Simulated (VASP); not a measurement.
# BaAlGeH (P3m1) in VASP: notebook, part 3 of 3

VASP 6.6.1.

### Step 4. Single point, PBEsol (strain +0.000 along x and y, -0.025 along z)

INCAR

```
SYSTEM = BaAlGeH
PREC = Accurate
ENCUT = 500
EDIFF = 1E-6
ISMEAR = 0
SIGMA = 0.05
LREAL = .FALSE.
LASPH = .TRUE.
NELM = 120
ALGO = Normal
ISIF = 2
LWAVE = .FALSE.
LCHARG = .FALSE.
GGA = PS
NBANDS = 22
GGA_COMPAT = .FALSE.
```

KPOINTS

```
Automatic mesh
0
G
  6 6 6
  0 0 0
```

POSCAR

```
BaAlGeH
1.0
    4.3448392139      0.0000000000      0.0000000000
   -2.1724196070      3.7627411346      0.0000000000
    0.0000000000      0.0000000000      5.0856585000
Ba Al Ge H
1 1 1 1
Direct
    0.0000000000      0.0000000000      0.0000000000
    0.6666666667      0.3333333333      0.5395000000
    0.3333333333      0.6666666667      0.4551000000
    0.6666666667      0.3333333333      0.8703000000
```

Potentials or basis: VASP PAW PBE potentials, release 64 (Ba_sv, Al, Ge_d, H).

Command:

```
cat potpaw_PBE.64/Ba_sv/POTCAR potpaw_PBE.64/Al/POTCAR potpaw_PBE.64/Ge_d/POTCAR potpaw_PBE.64/H/POTCAR > POTCAR
mpirun -np 1 vasp_std > vasp.out
```

OUTCAR:

```text
SYSTEM = BaAlGeH
   PREC = Accurate
   ENCUT = 500
   EDIFF = 1E-6
   ISMEAR = 0
   LREAL = .FALSE.
   LASPH = .TRUE.
   NELM = 120
   ISIF = 2
   GGA = PS

 ion  position               nearest neighbor table
   1  0.000  0.000  0.000-   4 2.59   4 2.59   4 2.59   3 3.41   3 3.41   3 3.41   2 3.43   2 3.43
                             2 3.43   2 3.72   2 3.72   2 3.72   3 3.74   3 3.74   3 3.74
   2  0.667  0.333  0.539-   4 1.68   3 2.54   3 2.54   3 2.54   1 3.43   1 3.43   1 3.43   1 3.72
                             1 3.72   1 3.72
   3  0.333  0.667  0.455-   2 2.54   2 2.54   2 2.54   1 3.41   1 3.41   1 3.41   1 3.74   1 3.74
                             1 3.74
   4  0.667  0.333  0.870-   2 1.68   1 2.59   1 2.59   1 2.59

  LATTYP: Found a hexagonal cell.
 ALAT       =     4.3448392139
 C/A-ratio  =     1.1705055699

  Lattice vectors:

 A1 = (   4.3448392139,   0.0000000000,   0.0000000000)
 A2 = (  -2.1724196070,   3.7627411346,   0.0000000000)
 A3 = (   0.0000000000,   0.0000000000,   5.0856585000)

Analysis of symmetry for initial positions (statically):
=====================================================================
 Subroutine PRICEL returns:
 Original cell was already a primitive cell.

 Routine SETGRP: Setting up the symmetry group for a
 hexagonal supercell.

 Subroutine GETGRP returns: Found  6 space group operations
 (whereof  6 operations were pure point group operations)
 out of a pool of 24 trial point group operations.

The static configuration has the point symmetry C_3v.

Analysis of symmetry for dynamics (positions and initial velocities):
=====================================================================
 Subroutine PRICEL returns:
 Original cell was already a primitive cell.

 Routine SETGRP: Setting up the symmetry group for a
 hexagonal supercell.

 Subroutine GETGRP returns: Found  6 space group operations
 (whereof  6 operations were pure point group operations)
 out of a pool of 24 trial point group operations.

The dynamic configuration has the point symmetry C_3v.

 Subroutine INISYM returns: Found  6 space group operations
 (whereof  6 operations are pure point group operations),
 and found     1 'primitive' translations

----------------------------------------------------------------------------------------

                                     Primitive cell

  volume of cell :      83.1429

  direct lattice vectors                    reciprocal lattice vectors
     4.344839214  0.000000000  0.000000000     0.230158114  0.132881849  0.000000000
    -2.172419607  3.762741135  0.000000000     0.000000000  0.265763698  0.000000000
     0.000000000  0.000000000  5.085658500     0.000000000  0.000000000  0.196631370

  length of vectors
     4.344839214  4.344839214  5.085658500     0.265763698  0.265763698  0.196631370

  position of ions in fractional coordinates (direct lattice)
     0.000000000  0.000000000  0.000000000
     0.666666667  0.333333333  0.539500000
     0.333333333  0.666666667  0.455100000
     0.666666667  0.333333333  0.870300000

  ion indices of the primitive-cell ions
   primitive index   ion index
                 1           1
                 2           2
                 3           3
                 4           4

[... 25 lines left out ...]

 Following reciprocal coordinates:
            Coordinates               Weight
  0.000000  0.000000  0.000000      1.000000
  0.166667  0.000000  0.000000      6.000000
  0.333333  0.000000  0.000000      6.000000
  0.500000  0.000000  0.000000      3.000000
  0.166667  0.166667  0.000000      6.000000
  0.333333  0.166667  0.000000     12.000000
[... 16 lines left out ...]
  0.500000  0.000000  0.333333      6.000000
  0.166667  0.166667  0.333333     12.000000
 [... further k-points ...]
   k-points           NKPTS =     34   k-points in BZ     NKDIM =     34   number of bands    NBANDS=     22
   number of dos      NEDOS =    301   number of ions     NIONS =      4
   total plane-waves  NPLWV =  40960
   dimension x,y,z NGX =    32 NGY =   32 NGZ =   40
   dimension x,y,z NGXF=    64 NGYF=   64 NGZF=   80
   ions per type =               1   1   1   1
   NGX,Y,Z   is equivalent  to a cutoff of  12.24, 12.24, 13.08 a.u.
   NGXF,Y,Z  is equivalent  to a cutoff of  24.49, 24.49, 26.15 a.u.
 SYSTEM =  BaAlGeH
   PREC   = accura    normal or accurate (medium, high low for compatibility)
   ISTART =      0    job   : 0-new  1-cont  2-samecut
   ICHARG =      2    charge: 1-file 2-atom 10-const
   ISPIN  =      1    spin polarized calculation?
   LNONCOLLINEAR =      F non collinear calculations
   LSORBIT =      F    spin-orbit coupling
   LASPH  =      T    aspherical Exc in radial PAW
   ENCUT  =  500.0 eV  36.75 Ry    6.06 a.u.   7.92  7.92  9.27*2*pi/ulx,y,z
   NELM   =    120;   NELMIN=  2; NELMDL= -5     # of ELM steps
   EDIFF  = 0.1E-05   stopping-criterion for ELM
   LREAL  =      F    real-space projection
   EDIFFG = 0.1E-04   stopping-criterion for IOM
   NSW    =      0    number of steps for IOM
   IBRION =     -1    ionic relax: 0-MD 1-quasi-New 2-CG
   NFREE  =      0    steps in history (QN), initial steepest desc. (CG)
   ISIF   =      2    stress and relaxation
   ISYM   =      2    0-nonsym 1-usesym 2-fastsym
   POTIM  = 0.5000    time-step for ionic-motion
   TEBEG  =    0.0;   TEEND  =   0.0 temperature during run
   PSTRESS=    0.0 pullay stress
   NELECT =      28.0000    total number of electrons
   NUPDOWN=      -1.0000    fix difference up-down
   EMIN   =  10.00;   EMAX   =-10.00  energy-range for DOS
   EFERMI =   0.00;   METHOD = LEGACY
   ISMEAR =     0;   SIGMA  =   0.05  broadening in eV -4-tet -1-fermi 0-gaus
   EFERMI_NEDOS =   21; number of points for ismear=-14 and -15
   IALGO  =     38    algorithm
   IMIX   =      4    mixing-type and parameters
     AMIX     =   0.40;   BMIX     =  1.00
     AMIX_MAG =   1.60;   BMIX_MAG =  1.00
  volume/ion in A,a.u.               =      20.79       140.27
  Fermi-wavevector in a.u.,A,eV,Ry     =   1.138988  2.152375 17.650747  1.297293
  Thomas-Fermi vector in A             =   2.275692
   LORBIT       =      0    0 simple, 1 ext, 2 COOP (PROOUT), +10 PAW based schemes
   GGA     = PS    functional components
   LHFCALC =     F    Hartree Fock is set to
   AEXX    =    0.0000 exact exchange contribution
   IVDW    =     0    specifies the selected vdW correction
   LEPSILON=     F    determine dielectric tensor
   LRPA    =     F    only Hartree local field effects (RPA)
 non-spin polarized calculation
 Gauss-broadening in eV      SIGMA  =   0.05
  energy-cutoff  :      500.00
  volume of cell :       83.14
 maximum number of plane-waves:      2139
   NGX = 15   NGY = 15   NGZ = 19

 number of electron      28.0000010 magnetization

 Free energy of the ion-electron system (eV)
  ---------------------------------------------------
  ext. energy  EPLUGINS =         0.00000000
  ---------------------------------------------------
  free energy    TOTEN  =       -16.62165270 eV

  energy without entropy =      -16.62165270  energy(sigma->0) =      -16.62165270

 E-fermi :   3.9624     XC(G=0):  -9.6572

 val. band max:        3.7046209833   @ k =   0.0000   0.0000   0.5000
 cond. band min:       4.4407140298   @ k =   0.5000   0.0000   0.1667
 fundamental gap:      0.7360930465
 Fermi energy:         3.9624178040

 k-point     1 :       0.0000    0.0000    0.0000
  band No.  band energies     occupation
      1     -23.5020      2.00000
      2     -19.6114      2.00000
      3     -19.6114      2.00000
      4     -19.5715      2.00000
      5     -19.5715      2.00000
      6     -19.5687      2.00000
[... 589 lines left out ...]
     21       9.7789      0.00000
     22      10.9880      0.00000

 [... further k-points ...]

------------------------ aborting loop because EDIFF is reached ----------------------------------------

  FORCE on cell =-STRESS in cart. coord.  units (eV):
  Direction    XX          YY          ZZ          XY          YZ          ZX
  --------------------------------------------------------------------------------------
  -------------------------------------------------------------------------------------
  Total       -0.0654836     -0.0654836      0.6572051      0.0000000     -0.0000000      0.0000000
  in kB       -1.2618793     -1.2618793     12.6644483      0.0000000     -0.0000000      0.0000000
  external PRESSURE =       3.3802299 kB  Pullay stress =       0.0000000 kB

 VOLUME and BASIS-vectors are now :
 -----------------------------------------------------------------------------
  energy-cutoff  :      500.00
  volume of cell :       83.14
      direct lattice vectors                 reciprocal lattice vectors
     4.344839214  0.000000000  0.000000000     0.230158114  0.132881849  0.000000000
    -2.172419607  3.762741135  0.000000000     0.000000000  0.265763698  0.000000000
     0.000000000  0.000000000  5.085658500     0.000000000  0.000000000  0.196631370

 POSITION                                       TOTAL-FORCE (eV/Angst)
 -----------------------------------------------------------------------------------
      0.00000      0.00000      0.00000         0.000000     -0.000000      0.011191
      2.17242      1.25425      2.74371         0.000000     -0.000000     -0.365957
     -0.00000      2.50849      2.31448        -0.000000      0.000000     -0.013853
      2.17242      1.25425      4.42605         0.000000     -0.000000      0.368618
 -----------------------------------------------------------------------------------
    total drift:                                0.000001     -0.000001     -0.000280

  FREE ENERGIE OF THE ION-ELECTRON SYSTEM (eV)
  ---------------------------------------------------
  free  energy   TOTEN  =       -16.6216527033 eV

  energy  without entropy=      -16.6216527033  energy(sigma->0) =      -16.62165270
```

OSZICAR:

```text
N       E                     dE             d eps       ncg     rms          rms(c)
DAV:   1     0.204319158888E+03    0.20432E+03   -0.12801E+04  1814   0.206E+03
DAV:   2     0.894832559261E+01   -0.19537E+03   -0.18443E+03  1714   0.561E+02
DAV:   3    -0.161406618174E+02   -0.25089E+02   -0.24903E+02  1784   0.114E+02
DAV:   4    -0.171516980273E+02   -0.10110E+01   -0.10101E+01  1950   0.241E+01
DAV:   5    -0.171836268077E+02   -0.31929E-01   -0.31927E-01  2050   0.448E+00    0.595E+00
DAV:   6    -0.167428280684E+02    0.44080E+00   -0.37274E-01  1888   0.311E+00    0.343E+00
DAV:   7    -0.166214044963E+02    0.12142E+00   -0.56443E-01  1800   0.387E+00    0.667E-01
DAV:   8    -0.166219712502E+02   -0.56675E-03   -0.68097E-02  1706   0.118E+00    0.203E-01
DAV:   9    -0.166215749620E+02    0.39629E-03   -0.37940E-03  1858   0.309E-01    0.789E-02
DAV:  10    -0.166216456749E+02   -0.70713E-04   -0.50785E-04  1824   0.124E-01    0.246E-02
DAV:  11    -0.166216534754E+02   -0.78005E-05   -0.28942E-05  1912   0.270E-02    0.729E-03
DAV:  12    -0.166216527033E+02    0.77214E-06   -0.52973E-06  1670   0.161E-02
   1 F= -.16621653E+02 E0= -.16621653E+02  d E =-.372217E-15
```

It took 74 s on 1 thread of Intel Xeon (Emerald Rapids), shared host; peak memory 0.24 GiB.

What came out:

- Free energy: -16.6217 eV
- Pressure: 0.3 GPa
- Largest force: 0.369 eV/Å
- Band gap on the k mesh: 0.74 eV (least direct gap 1.29 eV)

Forces on the atoms (eV/Å):
```
Ba   0.000  0.000  0.011
Al   0.000  0.000 -0.366
Ge   0.000  0.000 -0.014
H    0.000  0.000  0.369
```

Caveat: the cell differs from its parent crystal (strain +0.000 along x and y, -0.025 along z); the PAW data sets were made with another functional, which shifts forces and pressure a little; spin-orbit coupling is left out, which moves the levels of the heavy elements.

### Step 5. The runs side by side

```tsv
cell	gap on the mesh (eV)	pressure (GPa)	largest force (eV/Å)
a = 4.236, b = 4.236, c = 5.477 Å, angles 90.0, 90.0, 120.0°, 4 atoms	0.71	0.2	0.23
a = 4.236, b = 4.236, c = 5.216 Å, angles 90.0, 90.0, 120.0°, 4 atoms	0.80	2.4	0.10
a = 4.345, b = 4.345, c = 5.086 Å, angles 90.0, 90.0, 120.0°, 4 atoms	0.74	0.3	0.37
```

Alike in all rows: task single point; level PBEsol; potentials or basis VASP PAW PBE potentials, release 64 (Ba_sv, Al, Ge_d, H); no spin polarisation; k mesh 6 × 6 × 6; cutoff (eV) 500; smearing gaussian 0.05 eV.

Caveats: the PAW data sets were made with another functional, which shifts forces and pressure a little; spin-orbit coupling is left out, which moves the levels of the heavy elements; the stress differs along the axes, from -4 to 2 GPa (at least some runs).

Total energies depend on the potentials used, so only differences within one code and one set of settings carry meaning.
